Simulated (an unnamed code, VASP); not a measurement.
# ZrNi: VASP beside the unnamed code

Aim: how closely do two programs agree when they are given the same cell, functional and k mesh? The cell is taken from a series of runs on this material, whose earlier steps may have relaxed, scaled, displaced or heated it; both programs get it as it stands.

Main program and level: unnamed code; plane waves, with VASP 6.6.1 beside it; PBE.

## (1) The structure

It takes space group Cmcm (No. 63, orthorhombic). Conventional cell: a = 3.268 Å, b = 9.937 Å, c = 4.101 Å, α = 90.00°, β = 90.00°, γ = 90.00°. Nearest to Zr lie 7 Ni at 2.68 to 2.77 Å. Nearest to Ni lie 2 Ni at 2.62 Å and 7 Zr at 2.68 to 2.77 Å. Farther neighbours are not listed.

Structure file:

```xyz
4
Lattice="1.6340 -4.9685 0.0000 1.6340 4.9685 0.0000 0.0000 0.0000 4.1010" Properties=species:S:1:pos:R:3 pbc="T T T"
Zr    1.6340   -1.3822    1.0252
Zr    1.6340    1.3822    3.0758
Ni    1.6340   -4.1566    1.0252
Ni    1.6340    4.1566    3.0758
```

## (2) VASP: relaxation of cell and atoms, PBE

The relaxed volume is the usual yardstick between codes: in a stiff, nearly cubic crystal its relative difference is about their pressure difference at one cell divided by the bulk modulus.

Lines of VASP's logs that name or quote its potential files are left out.

Input file INCAR:

```
SYSTEM = ZrNi
PREC = Accurate
ENCUT = 600
EDIFF = 1E-07
NELM = 120
ISMEAR = 0
SIGMA = 0.1
LREAL = .FALSE.
ALGO = Normal
GGA = PE
NBANDS = 28
LASPH = .TRUE.
LORBIT = 11
LWAVE = .FALSE.
LCHARG = .FALSE.
ISIF = 3
IBRION = 2
NSW = 80
EDIFFG = -0.005
GGA_COMPAT = .FALSE.
NELMIN = 4
KPAR = 2
```

Input file POSCAR:

```
ZrNi
1.0
    1.6340000000     -4.9685000000      0.0000000000
    1.6340000000      4.9685000000      0.0000000000
    0.0000000000      0.0000000000      4.1010000000
Zr Ni
2 2
Direct
    0.6391000302      0.3608999698      0.2500000000
    0.3608999698      0.6391000302      0.7500000000
    0.9182999899      0.0817000101      0.2500000000
    0.0817000101      0.9182999899      0.7500000000
```

Input file KPOINTS:

```
Automatic mesh
0
Gamma
12 12 8
0 0 0
```

Potentials, in the order of the species: Zr_sv and Ni (PBE family, release 64).

The run is started by

```bash
mpirun -np 2 vasp_std
```

Numbers of over 12 decimals in the logs are rounded to 6 here.

The program printed:

```text
[banner, memory and clock lines left out]
running    2 mpi-ranks, on    1 nodes
 distrk:  each k-point on    1 cores,    2 groups
 distr:  one band on    1 cores,    1 groups

 POSCAR found type information on POSCAR ZrNi
 POSCAR found :  2 types and       4 ions
 LDA part: xc-table for (Slater+PW92), standard interpolation
 POSCAR, INCAR and KPOINTS ok, starting setup
 FFT: planning ... GRIDC
 FFT: planning ... GRID_SOFT
 FFT: planning ... GRID
 WAVECAR not read
 entering main loop
       N       E                     dE             d eps       ncg     rms          rms(c)
DAV:   1     0.498361676130E+03    0.49836E+03   -0.23396E+04 12040   0.206E+03
DAV:   2     0.182112877487E+02   -0.48015E+03   -0.46764E+03 13248   0.488E+02
DAV:   3    -0.270551546710E+02   -0.45266E+02   -0.42856E+02 14916   0.161E+02
DAV:   4    -0.327954871925E+02   -0.57403E+01   -0.56993E+01 21592   0.386E+01
DAV:   5    -0.329439395943E+02   -0.14845E+00   -0.14835E+00 15308   0.673E+00    0.245E+01
DAV:   6    -0.376346207127E+02   -0.46907E+01   -0.68295E+01 14952   0.105E+02    0.233E+01
DAV:   7    -0.298736342678E+02    0.77610E+01   -0.26541E+01 16280   0.631E+01    0.717E+00
DAV:   8    -0.300632895927E+02   -0.18966E+00   -0.43475E+00 15616   0.946E+00    0.525E+00
DAV:   9    -0.298691130068E+02    0.19418E+00   -0.11417E+00 18648   0.127E+01    0.146E+00
DAV:  10    -0.298736250738E+02   -0.45121E-02   -0.72636E-02 14424   0.220E+00    0.861E-01
DAV:  11    -0.298740790132E+02   -0.45394E-03   -0.16429E-02 16064   0.113E+00    0.350E-01
DAV:  12    -0.298731869213E+02    0.89209E-03   -0.29398E-03 18316   0.571E-01    0.114E-01
DAV:  13    -0.298731295063E+02    0.57415E-04   -0.43979E-04 17436   0.193E-01    0.203E-02
DAV:  14    -0.298731291137E+02    0.39260E-06   -0.28289E-05 14508   0.329E-02    0.719E-03
DAV:  15    -0.298731287832E+02    0.33048E-06   -0.13507E-06 15848   0.815E-03    0.405E-03
DAV:  16    -0.298731286063E+02    0.17696E-06   -0.67246E-07 12480   0.988E-03    0.149E-03
DAV:  17    -0.298731285803E+02    0.26010E-07   -0.11112E-07  7768   0.475E-03
   1 F= -.29873129E+02 E0= -.29865674E+02  d E =-.298731E+02
[...]
2 F= -.29874377E+02 E0= -.29867046E+02  d E =-.124840E-02
[...]
3 F= -.29876476E+02 E0= -.29869089E+02  d E =-.334693E-02
[...]
4 F= -.29878166E+02 E0= -.29870938E+02  d E =-.169068E-02
[...]
5 F= -.29879533E+02 E0= -.29872615E+02  d E =-.305706E-02
[...]
6 F= -.29879537E+02 E0= -.29872637E+02  d E =-.306163E-02
[...]
7 F= -.29879536E+02 E0= -.29872646E+02  d E =-.306087E-02
 curvature:  -1.85 expect dE=-0.270E-04 dE for cont linesearch -0.739E-06
 ZBRENT: bracketing found
 ZBRENT: accuracy reached
 trial: gam= 0.03071 g(F)=  0.977E-05 g(S)=  0.477E-05 ort =-0.324E-04 (trialstep = 0.128E+01)
 search vector abs. value=  0.150E-04
 bond charge predicted
       N       E                     dE             d eps       ncg     rms          rms(c)
DAV:   1    -0.298796075736E+02   -0.71226E-04   -0.51425E-03 12132   0.630E-01    0.844E-02
DAV:   2    -0.298798473426E+02   -0.23977E-03   -0.20659E-03 15476   0.572E-01    0.171E-01
DAV:   3    -0.298795536534E+02    0.29369E-03   -0.11735E-03 16648   0.424E-01    0.281E-02
DAV:   4    -0.298795461900E+02    0.74633E-05   -0.95263E-05 17860   0.696E-02    0.174E-02
DAV:   5    -0.298795449533E+02    0.12367E-05   -0.60648E-06 16752   0.216E-02    0.954E-03
DAV:   6    -0.298795441291E+02    0.82425E-06   -0.14593E-06 15904   0.806E-03    0.211E-03
DAV:   7    -0.298795439797E+02    0.14938E-06   -0.98023E-08  7896   0.302E-03    0.678E-04
DAV:   8    -0.298795439242E+02    0.55498E-07   -0.39806E-08  6620   0.175E-03
   8 F= -.29879544E+02 E0= -.29872656E+02  d E =-.753969E-05
 trial-energy change:   -0.000008  1 .order   -0.000008   -0.000017    0.000001
 step:   1.2274(harm=  1.2432)  dis= 0.00055  next Energy=   -29.879544 (dE=-0.755E-05)
 reached required accuracy - stopping structural energy minimisation
```

Hardware: 2 MPI ranks of Intel Xeon Platinum 8559C (Emerald Rapids), shared host.

From OUTCAR (step 2):

```text
ion  position               nearest neighbor table
   1  0.639  0.361  0.250-   4 2.68   4 2.68   4 2.68   4 2.68   3 2.74   3 2.74   3 2.77   2 3.43
                             2 3.43   2 3.43   2 3.43   2 3.44   2 3.44
   2  0.361  0.639  0.750-   3 2.68   3 2.68   3 2.68   3 2.68   4 2.74   4 2.74   4 2.77   1 3.43
                             1 3.43   1 3.43   1 3.43   1 3.44   1 3.44
   3  0.918  0.082  0.250-   4 2.62   4 2.62   2 2.68   2 2.68   2 2.68   2 2.68   1 2.74   1 2.74
                             1 2.77
   4  0.082  0.918  0.750-   3 2.62   3 2.62   1 2.68   1 2.68   1 2.68   1 2.68   2 2.74   2 2.74
                             2 2.77

  LATTYP: Found a base centered orthorhombic cell.
 ALAT       =     3.2680000000
 B/A-ratio  =     3.0406976744
 C/A-ratio  =     1.2548959608

 Subroutine GETGRP returns: Found  8 space group operations
 (whereof  4 operations were pure point group operations)

The static configuration has the point symmetry C_2h.
 The point group associated with its full space group is D_2h.

 Found    215 irreducible k-points:

   k-points           NKPTS =    215   k-points in BZ     NKDIM =    215   number of bands    NBANDS=     28

   dimension x,y,z NGX =    42 NGY =   42 NGZ =   36
   dimension x,y,z NGXF=    84 NGYF=   84 NGZF=   72

   ENCUT  =  600.0 eV  44.10 Ry    6.64 a.u.  10.45 10.45  8.19*2*pi/ulx,y,z

   NELECT =      44.0000    total number of electrons

 k-points in reciprocal lattice and weights: Automatic mesh
   0.00000000  0.00000000  0.00000000       0.001
   0.08333333  0.00000000  0.00000000       0.003
   0.16666667  0.00000000  0.00000000       0.003
   0.25000000  0.00000000  0.00000000       0.003
   0.33333333  0.00000000  0.00000000       0.003
   0.41666667  0.00000000  0.00000000       0.003
   0.50000000  0.00000000  0.00000000       0.002
   0.08333333  0.08333333  0.00000000       0.002
   0.16666667  0.08333333  0.00000000       0.003
[...]
-0.41666667  0.41666667  0.50000000       0.002
   0.50000000  0.50000000  0.50000000       0.001

 average (electrostatic) potential at core
       1 -74.4366       2 -74.4366       3 -82.2792       4 -82.2792

 E-fermi :   9.3199

 k-point     1 :       0.0000    0.0000    0.0000
  band No.  band energies     occupation
    ...
     17       7.3861      2.00000
     18       7.5103      2.00000
     19       7.6311      2.00000
     20       7.8134      2.00000
     21       9.3034      1.18456
     22       9.7582      0.00000
     23       9.8815      0.00000
     24      10.4332      0.00000
     25      11.4581      0.00000
     26      11.6099      0.00000
    ...

 k-point     2 :       0.0833    0.0000    0.0000
  band No.  band energies     occupation
    ...
     17       7.3819      2.00000
     18       7.5252      2.00000
     19       7.6085      2.00000
     20       7.7963      2.00000
     21       9.0998      1.99814
     22       9.7127      0.00000
     23       9.9144      0.00000
     24      10.4285      0.00000
     25      11.3444      0.00000
     26      11.4561      0.00000
    ...

 k-point     3 :       0.1667    0.0000    0.0000
  band No.  band energies     occupation
    ...
     17       7.3479      2.00000
     18       7.5367      2.00000
     19       7.5917      2.00000
     20       7.7469      2.00000
     21       8.7136      2.00000
     22       9.6059      0.00005
     23       9.9467      0.00000
     24      10.4541      0.00000
     25      10.5572      0.00000
     26      11.5145      0.00000
    ...

  Total       -0.0197972     -0.0104840     -0.0132504      0.0000000     -0.0000000      0.0000000
  in kB       -0.4718610     -0.2498830     -0.3158205      0.0000000     -0.0000000      0.0000000
  external PRESSURE =      -0.3458548 kB  Pullay stress =       0.0000000 kB

  energy-cutoff  :      600.00
  volume of cell :       67.22
      direct lattice vectors                 reciprocal lattice vectors
     1.655127936 -4.995746401 -0.000000000     0.302091451 -0.100085144  0.000000000
     1.655127936  4.995746401  0.000000000     0.302091451  0.100085144 -0.000000000
     0.000000000  0.000000000  4.064785860     0.000000000 -0.000000000  0.246015420

 POSITION                                       TOTAL-FORCE (eV/Angst)
 -----------------------------------------------------------------------------------
      1.65513     -1.38783      1.01620         0.000000     -0.002524     -0.000000
      1.65513      1.38783      3.04859         0.000000      0.002524      0.000000
      1.65513     -4.16500      1.01620         0.000000     -0.002724     -0.000000
      1.65513      4.16500      3.04859         0.000000      0.002724      0.000000
 -----------------------------------------------------------------------------------
    total drift:                                0.000000      0.000000      0.000000

  FREE ENERGIE OF THE ION-ELECTRON SYSTEM (eV)
  ---------------------------------------------------
  free  energy   TOTEN  =       -29.8795439242 eV

  energy  without entropy=      -29.8657684694  energy(sigma->0) =      -29.87265620

 reached required accuracy - stopping structural energy minimisation

 total charge
# of ion       s       p       d       tot
------------------------------------------
    1        2.218   5.986   1.561   9.766
    2        2.218   5.986   1.561   9.766
    3        0.594   0.461   8.315   9.370
    4        0.594   0.461   8.315   9.370
--------------------------------------------------
tot          5.624  12.894  19.753  38.272

[... 3 further parts left out ...]
```

CONTCAR:

```
ZrNi
   1.00000000000000
     1.6551279360897151   -4.9957464006976284   -0.0000000000000000
     1.6551279360897151    4.9957464006976284    0.0000000000000000
     0.0000000000000000    0.0000000000000000    4.0647858595793842
  Zr              Ni
     2     2
Direct
     0.6389012692123239    0.3610987307876758    0.2500000000000000
     0.3610987307876758    0.6389012692123239    0.7500000000000000
     0.9168544471929485    0.0831455528070517    0.2500000000000000
     0.0831455528070517    0.9168544471929485    0.7500000000000000
```

This run has no spin polarisation, so a moment on Ni, if there is one, isn't seen.

## (3) the unnamed code: relaxation of cell and atoms, PBE

The unnamed code runs on its default PAW (the set named soft_2) files.

The same cell, functional, mesh and smearing now go to the unnamed code.

Input file input.yaml:

```yaml
crystal:
  lattice:
    - [1.634, -4.9685, 0.0]
    - [1.634, 4.9685, 0.0]
    - [0.0, 0.0, 4.101]
  atoms:
    - { symbol: Zr, position: [0.6391, 0.3609, 0.25] }
    - { symbol: Zr, position: [0.3609, 0.6391, 0.75] }
    - { symbol: Ni, position: [0.9183, 0.0817, 0.25] }
    - { symbol: Ni, position: [0.0817, 0.9183, 0.75] }
kpoints:
  mp_grid: { grid: [12, 12, 8] }
hamiltonian:
  xc: pbe
scf:
  occupations: { method: gaussian, width: 0.1 }
output:
  forces: true
  stress: true
  eigenvalues: true
basis:
  ecutwfc: 420.0
relax:
  adjacent_minimum: "off"
  f_tol: 0.005
  max_steps: 60
  cell: { stress_tol: 0.03 }
```

The run is started by

```bash
dft run input.yaml --threads 4 --pin off --max-ram 8192MiB --backend cpu --events-out ev --progress --plain --runs-dir out
```

The program printed:

```text
Engine: dft, aarch64-unknown-linux-gnu
Pseudopotentials: kind: paw
Pseudopotential: Zr, paw, valence charge 12, recommended cutoff 420 eV (normal), Zr.paw
Pseudopotential: Ni, paw, valence charge 18, recommended cutoff 420 eV (normal), Ni.paw
Functional definition: PBE
  parameter kappa = 0.804
  parameter beta = 0.066725
  exchange = pbe_x(kappa = kappa, mu = beta*pi^2/3)
  correlation = pbe_c(beta = beta)
Crystal: 4 atoms, lattice volume = 66.588 Å³
Basis set: ecut = 420 eV, 1301 PW (Γ), exchange–correlation on 72×72×60 points (8 copies of the dense FFT grid, shifted against one another)
Bands: 36, of which v1, the nominal top of the filled ones, is band 30 counted from 1 (29 counted from 0)
Symmetry: 8 space group operations
Space group: Cmcm (ITA 63), of the structure as read, at distance tolerance 4.1e-5 Å
k-points: 215 of 1152
Non-local potential: Zr, projectors of the file, l = 0: 3, l = 1: 2, l = 2: 2, l = 3: 2
Non-local potential: Ni, projectors of the file, l = 0: 3, l = 1: 2, l = 2: 3, l = 3: 1
PAW form: soft (Blöchl's): semilocal exchange-correlation on the pseudo side does not see the compensation charge
PAW one-centre angular grid: Zr, 590 points (default); XC on 64 Gauss nodes
PAW one-centre angular grid: Ni, 590 points (default); XC on 64 Gauss nodes
Initial density: superposition of atomic densities (neutral atoms: chi_scale 0, normalization atom), corrected by the library's trained network
Initial wavefunctions: pseudopotential atomic-orbital guess
Functional: x = pbe(κ = 0.804, μ = 0.219515), c = pbe(β = 0.066725)
SCF iter   1: F=—  HF=-20049.019960 eV  |F-HF|=—  |Δ(HF+E_count)|=         —  Δρ=6.69e-3  dr2=1.88e-2  ethr=1.77e-3  ⟨swp⟩=4.6  Hψ=24397  notcnv=0
preconditioner: auto → Kerker (q_TF=auto, 2.681 Å⁻¹)  [metal: Δε(μ)=0.010 eV  Ē_g=11.362 eV  σ=0.100 eV  W_gap=0.06  n_scr=22 (ndim 8)  ℏωp=28.8 eV  f_vac=0.000  D(μ)=2.79/eV (n_scr^D=26)]
SCF iter   2: F=—  HF=-20049.018341 eV  |F-HF|=—  |Δ(HF+E_count)|=   1.62e-3  Δρ=3.01e-3  dr2=4.75e-3  ethr=3.14e-5  ⟨swp⟩=2.3  Hψ=14605  notcnv=0
SCF iter   3: F=—  HF=-20049.017526 eV  |F-HF|=—  |Δ(HF+E_count)|=   8.15e-4  Δρ=8.16e-4  dr2=4.62e-4  ethr=7.92e-6  ⟨swp⟩=1.2  Hψ=7835  notcnv=0
SCF iter   4: F=—  HF=-20049.017468 eV  |F-HF|=—  |Δ(HF+E_count)|=   5.75e-5  Δρ=4.18e-4  dr2=1.08e-4  ethr=7.70e-7  ⟨swp⟩=2.0  Hψ=10718  notcnv=0
SCF iter   5: F=—  HF=-20049.017461 eV  |F-HF|=—  |Δ(HF+E_count)|=   7.11e-6  Δρ=7.06e-5  dr2=1.69e-6  ethr=1.80e-7  ⟨swp⟩=1.5  Hψ=7882  notcnv=0
SCF iter   6: F=—  HF=-20049.017457 eV  |F-HF|=—  |Δ(HF+E_count)|=   4.09e-6  Δρ=2.83e-5  dr2=3.58e-7  ethr=2.82e-9  ⟨swp⟩=2.4  Hψ=13037  notcnv=0
SCF iter   7: F=-20049.017457 eV  HF=-20049.017457 eV  |F-HF|=2.64e-9  |Δ(HF+E_count)|=   1.38e-9  Δρ=5.72e-6  dr2=1.49e-8  ethr=1.67e-10  ⟨swp⟩=6.4  Hψ=29442  notcnv=0
SCF 1 converged in 7 iterations: F = -20049.017457 eV  dr2 = 1.49e-8
  greatest PAW one-centre occupation: 1.000 electrons in one spin orbital (limit 2), on the Ni atom at site 3 (counted from 0), in its partial waves of l = 1
relax step   1: F+E_penalty+E_count = -20049.01745698 eV  Δ(F+E_penalty+E_count) = +0.000e0 eV  max|allowed force component| = 1.062e-1 eV/Å  Δτ_max = 0.0000 Å  P = +1.294 GPa  Ω = 66.588 Å³  (7 SCF iters, dr2 threshold 1.00e-7 eV, accepted)
[...]
relax step   4: F+E_penalty+E_count = -20049.02386968 eV  Δ(F+E_penalty+E_count) = -8.392e-4 eV  max|allowed force component| = 2.883e-2 eV/Å  Δτ_max = 0.0044 Å  P = +0.066 GPa  Ω = 67.201 Å³  energy of the carried Pulay correction = -1.359e-4 eV  (6 SCF iters, dr2 threshold 4.00e-7 eV, accepted)
[...]
relax step   5: F+E_penalty+E_count = -20049.02401334 eV  Δ(F+E_penalty+E_count) = -1.437e-4 eV  max|allowed force component| = 2.518e-3 eV/Å  Δτ_max = 0.0025 Å  P = -0.004 GPa  Ω = 67.220 Å³  energy of the carried Pulay correction = -1.402e-4 eV  (6 SCF iters, dr2 threshold 5.75e-8 eV, accepted)
[...]
relax step   6: F+E_penalty+E_count = -20049.02414992 eV  Δ(F+E_penalty+E_count) = -1.366e-4 eV  max|allowed force component| = 2.484e-3 eV/Å  Δτ_max = 0.0000 Å  P = -0.003 GPa  Ω = 67.220 Å³  stress off target by 1.44e-2 GPa  SCF on the basis re-selected at this cell (its energy is not comparable with the rows above)  (6 SCF iters)
basis re-selected at this cell: Δ(F+E_penalty+E_count) = -1.366e-4 eV, ΔP = +0.001 GPa vs the last step (what re-selecting the basis moved, of the pressure what is left beyond the Pulay correction that the steps carried, after the strain that the cell walked since its last selection, with what the two solves' SCF thresholds leave and, on support functions, any second-order correction that the steps lacked; it is no m [...]
SCF converged after 6 iterations
Free energy (F): -20049.024150 eV
Harris-Foulkes:  -20049.024150 eV  (|F-HF|=3.64e-12)
Internal energy: -20049.010778 eV  (E = F + TS)
E sigma→0 (E₀):  -20049.017464 eV
Entropy (-TS):   -0.013372 eV (-3.343 meV/atom)
Fermi energy:    15.623020 eV
--- Per-component energies (eV) ---
  E_band       = -826.515410
  E_kinetic    = 1233.155369
  E_local      = -9866.794479  (includes V_loc(G=0)·N_el)
  E_nonlocal   = 1424.675859
  E_hartree    = 4096.121396
  E_xc         = -494.521942
  E_vxc        = -602.602951  (∫ρ·V_xc dr)
  E_paw        = -9164.708837  (= ΣΔE_a)
  E_vpaw       = -1207.193180  (= ΣTr[D̂ρ^β])
  E_aug_tail   = 0.001108  (compensation charges beyond the density's cutoff)
  E_ewald      = -7276.939252
  E_smearing   = -0.013372  (= −TS)
  E_closure    = 0.000000  (closes the sum)
  Σ components = -20049.024150   (vs F -20049.024150, Δ=0.00e0)
--- Forces (eV/Å), atoms counted from 1 ---
  atom   1  Zr    -0.00000000     0.00237518     0.00000000
  atom   2  Zr    -0.00000000    -0.00237518     0.00000000
  atom   3  Ni     0.00000000     0.00248412     0.00000000
  atom   4  Ni     0.00000000    -0.00248412     0.00000000
  max |Σ_I F_I| component: 1.39e-17 eV/Å
--- Stress (GPa, compression-positive) ---
       -0.005203      -0.000000       0.000000
       -0.000000      -0.014412       0.000000
        0.000000       0.000000       0.010530
  P = ⅓ Tr σ = -0.0030 GPa (-0.030 kbar)
--- Band table (eV; the first three rows and the last of 215) ---
  k-point 0: bands = [... 26 lower, 13.9549, 14.1374, 15.5803, 16.0820, 16.1987, 16.7533, 17.7719, 17.9208, ... 2 higher]
  k-point 1: bands = [... 26 lower, 13.9294, 13.9512, 15.7326, 15.8111, 16.1667, 16.6310, 17.4612, 17.7393, ... 2 higher]
  k-point 2: bands = [... 26 lower, 13.9139, 13.9151, 15.0699, 15.9444, 16.0854, 16.3092, 16.8218, 17.5374, ... 2 higher]
  k-point 214: bands = [... 26 lower, 13.8717, 13.8717, 14.5956, 14.5956, 16.5115, 16.5115, 17.4889, 17.4889, ... 2 higher]
--- Relaxed structure (5 steps of the walk, 5 accepted, 1 SCFs on fresh bases) ---
  F+E_penalty+E_count = -20049.02414992 eV   max|allowed force component| = 2.484e-3 eV/Å   (the final SCF, on the basis selected at the relaxed cell)
  cell:  # Å, volume = 67.2201 Å³
    - [1.653878, -5.000186, -2.9047266897535776e-19]
    - [1.653878, 5.000186, -2.9047266897532955e-19]
    - [-7.290259580586807e-19, 0, 4.064244]
  atoms:
    - { symbol: Zr, position: [0.638944, 0.361056, 0.25] }
    - { symbol: Zr, position: [0.361056, 0.638944, 0.750000] }
    - { symbol: Ni, position: [0.916871, 0.083129, 0.25] }
    - { symbol: Ni, position: [0.083129, 0.916871, 0.750000] }
```

It took 34 s on 4 threads of Arm Neoverse V2, shared host; peak memory 0.7 GiB.

## (4) Side by side

Known differences besides the potentials themselves: the data sets hold 60 valence electrons in the unnamed code (on its default PAW (the set named soft_2) files) and 44 in VASP; the cutoff is 420 eV in the unnamed code and 600 eV in VASP; the unnamed code adds a Pulay correction to the stress that steers its cell, VASP none. Total energies have different zeros and are not compared.

The two programs side by side:

```csv
quantity,unnamed code,VASP,difference
volume (Å³),67.22,67.22,+0.00 %
"edge a after relaxation, in the typed setting (Å)",5.267,5.263,+0.07 %
"edge c after relaxation, in the typed setting (Å)",4.064,4.065,-0.01 %
```

## (5) Outcome

```json
{"difference in edge a after relaxation, in the typed setting (relaxation of cell and atoms, PBE)": "0.072 %"}
```

The difference in edge a after relaxation, in the typed setting is 0.072 % (relaxation of cell and atoms, PBE), within the 1.2 % picked in this series as the mark of a large difference, as far as the stopping tolerances let one tell. The data sets hold unlike numbers of valence electrons (60 in the unnamed code and 44 in VASP), so part of the differences may come from the potentials. How closely two codes agree says nothing of how well the functional describes the real material.

[Lines on the potential files, build, host, timing and source positions are cut from VASP's logs without a mark.]

[Logs are printed without paths, hosts, clocks, repeated set-up lines and the standing remarks that a program may print on its own settings, such as how far it seeks lower states.]

[Hosts, paths, dates, database ids (printed as entryN), source tags and the programs' standing remarks are cut or masked in the printed files.]

[VASP runs that did not converge can be left out without a line of their own.]
